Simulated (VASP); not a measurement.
# LaAgSb2 (P4/nmm) in VASP: single point with PBE

Aim: the single point of LaAgSb2 with PBE.

Program: VASP 6.6.1. These are calculated values, not measurements. Logs are shortened: lines on timing, memory, paths and dates and some standing lists are left out, and cuts for length are marked.

## 1. The crystal as given

Symmetry: P4/nmm, No. 129, tetragonal system. The conventional cell has a = 4.434 Å, b = 4.434 Å, c = 10.963 Å, α = 90.00°, β = 90.00°, γ = 90.00°. La (site symmetry 4mm) has 8 Sb at 3.28 to 3.44 Å and 4 Ag at 3.61 Å as nearest neighbours. Ag (site symmetry -4m2) has 4 Sb at 2.90 Å and 4 Ag at 3.14 Å as nearest neighbours. Sb (site symmetry 4mm) is surrounded by 4 Ag at 2.90 Å and 4 La at 3.28 Å. Sb (site symmetry -4m2) is surrounded by 4 Sb at 3.14 Å and 4 La at 3.44 Å.

The cell is a database's computed one.

## 2. Single point, PBE

Input file INCAR:

```
PREC = Accurate
ENCUT = 520
EDIFF = 1E-6
ISMEAR = 0
SIGMA = 0.1
LREAL = False
LASPH = True
NELM = 100
ALGO = Fast
ISIF = 2
LWAVE = False
LCHARG = False
GGA = PE
NBANDS = 42
```

Input file KPOINTS:

```
Automatic mesh
0
Gamma
  8 8 4
```

Input file POSCAR:

```
LaAgSb2
1.0
    4.4336733667      0.0000000000      0.0000000000
    0.0000000000      4.4336733667      0.0000000000
    0.0000000000      0.0000000000     10.9628001643
La Ag Sb
2 2 4
Direct
    0.0000000000      0.5000000000      0.2599830425
    0.5000000000      0.0000000000      0.7400169575
    0.0000000000      0.0000000000      0.0000000000
    0.5000000000      0.5000000000      0.0000000000
    0.0000000000      0.5000000000      0.8294732257
    0.5000000000      0.0000000000      0.1705267743
    0.0000000000      0.0000000000      0.5000000000
    0.5000000000      0.5000000000      0.5000000000
```

Potentials or basis: VASP PAW PBE potentials, release 64 (La, Ag, Sb).

Run with:

```sh
cat potpaw_PBE.64/La/POTCAR potpaw_PBE.64/Ag/POTCAR potpaw_PBE.64/Sb/POTCAR > POTCAR
mpirun -np 1 vasp_std > vasp.out
```

OUTCAR:

```text
PREC = Accurate
   ENCUT = 520
   EDIFF = 1E-6
   ISMEAR = 0
   LREAL = False
   LASPH = True
   NELM = 100
   ISIF = 2
   GGA = PE

 ion  position               nearest neighbor table
   1  0.000  0.500  0.260-   6 3.28   6 3.28   6 3.28   6 3.28   7 3.44   8 3.44   8 3.44   7 3.44
                             4 3.61   3 3.61   4 3.61   3 3.61
   2  0.500  0.000  0.740-   5 3.28   5 3.28   5 3.28   5 3.28   8 3.44   8 3.44   7 3.44   7 3.44
                             3 3.61   4 3.61   4 3.61   3 3.61
   3  0.000  0.000  0.000-   5 2.90   6 2.90   5 2.90   6 2.90   4 3.14   4 3.14   4 3.14   4 3.14
                             2 3.61   1 3.61   2 3.61   1 3.61
   4  0.500  0.500  0.000-   5 2.90   6 2.90   6 2.90   5 2.90   3 3.14   3 3.14   3 3.14   3 3.14
                             1 3.61   2 3.61   2 3.61   1 3.61
   5  0.000  0.500  0.829-   3 2.90   4 2.90   3 2.90   4 2.90   2 3.28   2 3.28   2 3.28   2 3.28

   6  0.500  0.000  0.171-   3 2.90   4 2.90   4 2.90   3 2.90   1 3.28   1 3.28   1 3.28   1 3.28

   7  0.000  0.000  0.500-   8 3.14   8 3.14   8 3.14   8 3.14   2 3.44   2 3.44   1 3.44   1 3.44

   8  0.500  0.500  0.500-   7 3.14   7 3.14   7 3.14   7 3.14   2 3.44   1 3.44   1 3.44   2 3.44

  LATTYP: Found a simple tetragonal cell.
 ALAT       =     4.4336733667
 C/A-ratio  =     2.4726224188

  Lattice vectors:

 A1 = (   4.4336733667,   0.0000000000,   0.0000000000)
 A2 = (   0.0000000000,   4.4336733667,   0.0000000000)
 A3 = (   0.0000000000,   0.0000000000,  10.9628001643)

Analysis of symmetry for initial positions (statically):
=====================================================================
 Subroutine PRICEL returns:
 Original cell was already a primitive cell.

 Routine SETGRP: Setting up the symmetry group for a
 simple tetragonal supercell.

 Subroutine GETGRP returns: Found 16 space group operations
 (whereof  8 operations were pure point group operations)
 out of a pool of 16 trial point group operations.

The static configuration has the point symmetry D_2d.
 The point group associated with its full space group is D_4h.

Analysis of symmetry for dynamics (positions and initial velocities):
=====================================================================
 Subroutine PRICEL returns:
 Original cell was already a primitive cell.

 Routine SETGRP: Setting up the symmetry group for a
 simple tetragonal supercell.

 Subroutine GETGRP returns: Found 16 space group operations
 (whereof  8 operations were pure point group operations)
 out of a pool of 16 trial point group operations.

The dynamic configuration has the point symmetry D_2d.
 The point group associated with its full space group is D_4h.

 Subroutine INISYM returns: Found 16 space group operations
 (whereof  8 operations are pure point group operations),
 and found     1 'primitive' translations

----------------------------------------------------------------------------------------

                                     Primitive cell

  volume of cell :     215.5008

  direct lattice vectors                    reciprocal lattice vectors
     4.433673367  0.000000000  0.000000000     0.225546611  0.000000000  0.000000000
     0.000000000  4.433673367  0.000000000     0.000000000  0.225546611  0.000000000
     0.000000000  0.000000000 10.962800164     0.000000000  0.000000000  0.091217571

  length of vectors
     4.433673367  4.433673367 10.962800164     0.225546611  0.225546611  0.091217571

  position of ions in fractional coordinates (direct lattice)
     0.000000000  0.500000000  0.259983042
     0.500000000  0.000000000  0.740016958
     0.000000000  0.000000000  0.000000000
     0.500000000  0.500000000  0.000000000
     0.000000000  0.500000000  0.829473226
     0.500000000  0.000000000  0.170526774
     0.000000000  0.000000000  0.500000000
     0.500000000  0.500000000  0.500000000

  ion indices of the primitive-cell ions
   primitive index   ion index
                 1           1
                 2           2
                 3           3
                 4           4
                 5           5
                 6           6
                 7           7
                 8           8

----------------------------------------------------------------------------------------

 KPOINTS: Automatic mesh

Automatic generation of k-mesh.
 Grid dimensions read from file:
 generate k-points for:    8    8    4

 Generating k-lattice:

  Cartesian coordinates                     Fractional coordinates (reciprocal lattice)
     0.028193326  0.000000000  0.000000000     0.125000000  0.000000000  0.000000000
     0.000000000  0.028193326  0.000000000     0.000000000  0.125000000  0.000000000
     0.000000000  0.000000000  0.022804393     0.000000000  0.000000000  0.250000000

  Length of vectors
     0.028193326  0.028193326  0.022804393

  Shift w.r.t. Gamma in fractional coordinates (k-lattice)
     0.000000000  0.000000000  0.000000000

 Subroutine IBZKPT returns following result:
 ===========================================

 Found     45 irreducible k-points:

 Following reciprocal coordinates:
            Coordinates               Weight
  0.000000  0.000000  0.000000      1.000000
  0.125000  0.000000  0.000000      4.000000
  0.250000  0.000000  0.000000      4.000000
  0.375000  0.000000  0.000000      4.000000
  0.500000  0.000000  0.000000      2.000000
  0.125000  0.125000  0.000000      4.000000
[... 16 lines left out ...]
  0.375000  0.125000  0.250000     16.000000
  0.500000  0.125000  0.250000      8.000000
 [... further k-points ...]
   k-points           NKPTS =     45   k-points in BZ     NKDIM =     45   number of bands    NBANDS=     42
   number of dos      NEDOS =    301   number of ions     NIONS =      8
   total plane-waves  NPLWV = 108864
   dimension x,y,z NGX =    36 NGY =   36 NGZ =   84
   dimension x,y,z NGXF=    72 NGYF=   72 NGZF=  168
   ions per type =               2   2   4
   NGX,Y,Z   is equivalent  to a cutoff of  13.50, 13.50, 12.74 a.u.
   NGXF,Y,Z  is equivalent  to a cutoff of  27.00, 27.00, 25.48 a.u.
 SYSTEM =  unknown system
   PREC   = accura    normal or accurate (medium, high low for compatibility)
   ISTART =      0    job   : 0-new  1-cont  2-samecut
   ICHARG =      2    charge: 1-file 2-atom 10-const
   ISPIN  =      1    spin polarized calculation?
   LNONCOLLINEAR =      F non collinear calculations
   LSORBIT =      F    spin-orbit coupling
   LASPH  =      T    aspherical Exc in radial PAW
   ENCUT  =  520.0 eV  38.22 Ry    6.18 a.u.   8.24  8.24 20.38*2*pi/ulx,y,z
   NELM   =    100;   NELMIN=  2; NELMDL= -5     # of ELM steps
   EDIFF  = 0.1E-05   stopping-criterion for ELM
   LREAL  =      F    real-space projection
   EDIFFG = 0.1E-04   stopping-criterion for IOM
   NSW    =      0    number of steps for IOM
   IBRION =     -1    ionic relax: 0-MD 1-quasi-New 2-CG
   NFREE  =      0    steps in history (QN), initial steepest desc. (CG)
   ISIF   =      2    stress and relaxation
   ISYM   =      2    0-nonsym 1-usesym 2-fastsym
   POTIM  = 0.5000    time-step for ionic-motion
   TEBEG  =    0.0;   TEEND  =   0.0 temperature during run
   PSTRESS=    0.0 pullay stress
   NELECT =      64.0000    total number of electrons
   NUPDOWN=      -1.0000    fix difference up-down
   EMIN   =  10.00;   EMAX   =-10.00  energy-range for DOS
   EFERMI =   0.00;   METHOD = LEGACY
   ISMEAR =     0;   SIGMA  =   0.10  broadening in eV -4-tet -1-fermi 0-gaus
   EFERMI_NEDOS =   21; number of points for ismear=-14 and -15
   IALGO  =     68    algorithm
   IMIX   =      4    mixing-type and parameters
     AMIX     =   0.40;   BMIX     =  1.00
     AMIX_MAG =   1.60;   BMIX_MAG =  1.00
  volume/ion in A,a.u.               =      26.94       181.78
  Fermi-wavevector in a.u.,A,eV,Ry     =   1.092241  2.064036 16.231624  1.192991
  Thomas-Fermi vector in A             =   2.228503
   LORBIT       =      0    0 simple, 1 ext, 2 COOP (PROOUT), +10 PAW based schemes
   GGA     = PE    functional components
   LHFCALC =     F    Hartree Fock is set to
   AEXX    =    0.0000 exact exchange contribution
   IVDW    =     0    specifies the selected vdW correction
   LEPSILON=     F    determine dielectric tensor
   LRPA    =     F    only Hartree local field effects (RPA)
 non-spin polarized calculation
 RMM-DIIS sequential band-by-band and
 Gauss-broadening in eV      SIGMA  =   0.10
  energy-cutoff  :      520.00
  volume of cell :      215.50
 maximum number of plane-waves:      5828
 NGX is ok and might be reduce to    36
   NGX = 17   NGY = 17   NGZ = 41

 number of electron      64.0000017 magnetization

 Free energy of the ion-electron system (eV)
  ---------------------------------------------------
  ext. energy  EPLUGINS =         0.00000000
  ---------------------------------------------------
  free energy    TOTEN  =       -37.76927669 eV

  energy without entropy =      -37.75992483  energy(sigma->0) =      -37.76460076

 E-fermi :   7.9070     XC(G=0): -10.2429

 val. band max:        7.8623608885   @ k =   0.2500   0.1250   0.5000
 cond. band min:       7.9572676372   @ k =   0.2500   0.1250   0.2500
 fundamental gap:      0.0949067486
 Fermi energy:         7.9069604899

 k-point     1 :       0.0000    0.0000    0.0000
  band No.  band energies     occupation
      1     -24.7152      2.00000
      2     -24.7146      2.00000
      3      -8.5934      2.00000
      4      -8.5197      2.00000
      5      -8.3808      2.00000
      6      -8.3808      2.00000
[... 34 lines left out ...]
     41      10.0311      0.00000
     42      10.0726      0.00000

 k-point     2 :       0.1250    0.0000    0.0000
  band No.  band energies     occupation
      1     -24.7138      2.00000
      2     -24.7132      2.00000
      3      -8.5832      2.00000
      4      -8.5162      2.00000
      5      -8.4193      2.00000
      6      -8.4182      2.00000
[... 979 lines left out ...]
     41      10.1009      0.00000
     42      10.1255      0.00000

 k-point    24 :       0.5000    0.1250    0.2500
  band No.  band energies     occupation
      1     -24.7037      2.00000
      2     -24.7037      2.00000
      3      -8.6280      2.00000
      4      -8.6280      2.00000
      5      -8.4999      2.00000
      6      -8.4999      2.00000
[... 34 lines left out ...]
     41      10.1050      0.00000
     42      10.1242      0.00000

 [... further k-points ...]

------------------------ aborting loop because EDIFF is reached ----------------------------------------

  FORCE on cell =-STRESS in cart. coord.  units (eV):
  Direction    XX          YY          ZZ          XY          YZ          ZX
  --------------------------------------------------------------------------------------
  -------------------------------------------------------------------------------------
  Total       -0.1254780     -0.1254780     -0.1478027      0.0000000      0.0000000      0.0000000
  in kB       -0.9328873     -0.9328873     -1.0988642      0.0000000      0.0000000      0.0000000
  external PRESSURE =      -0.9882129 kB  Pullay stress =       0.0000000 kB

 VOLUME and BASIS-vectors are now :
 -----------------------------------------------------------------------------
  energy-cutoff  :      520.00
  volume of cell :      215.50
      direct lattice vectors                 reciprocal lattice vectors
     4.433673367  0.000000000  0.000000000     0.225546611  0.000000000  0.000000000
     0.000000000  4.433673367  0.000000000     0.000000000  0.225546611  0.000000000
     0.000000000  0.000000000 10.962800164     0.000000000  0.000000000  0.091217571

 POSITION                                       TOTAL-FORCE (eV/Angst)
 -----------------------------------------------------------------------------------
      0.00000      2.21684      2.85014        -0.000000     -0.000000      0.008159
      2.21684      0.00000      8.11266        -0.000000      0.000000     -0.008159
      0.00000      0.00000      0.00000        -0.000000      0.000000      0.000000
      2.21684      2.21684      0.00000         0.000000     -0.000000      0.000000
      0.00000      2.21684      9.09335        -0.000000     -0.000000     -0.005561
      2.21684      0.00000      1.86945        -0.000000     -0.000000      0.005561
      0.00000      0.00000      5.48140        -0.000000     -0.000000      0.000000
      2.21684      2.21684      5.48140        -0.000000      0.000000      0.000000
 -----------------------------------------------------------------------------------
    total drift:                                0.000000      0.000000     -0.000000

  FREE ENERGIE OF THE ION-ELECTRON SYSTEM (eV)
  ---------------------------------------------------
  free  energy   TOTEN  =       -37.7692766911 eV

  energy  without entropy=      -37.7599248302  energy(sigma->0) =      -37.76460076
```

It took 17 min on 1 thread of Intel Xeon 6975P-C (Granite Rapids), shared host; peak memory 0.61 GiB.

What came out:

* Free energy: -37.7693 eV
* Pressure: -0.1 GPa
* Largest force: 0.008 eV/Å
* Band gap on the k mesh: none (metal or under the smearing width)

Forces in eV/Å, atoms in the order of the input:
```
La   0.000  0.000  0.008
La   0.000  0.000 -0.008
Ag   0.000  0.000  0.000
Ag   0.000  0.000  0.000
Sb   0.000  0.000 -0.006
Sb   0.000  0.000  0.006
Sb   0.000  0.000  0.000
Sb   0.000  0.000  0.000
```
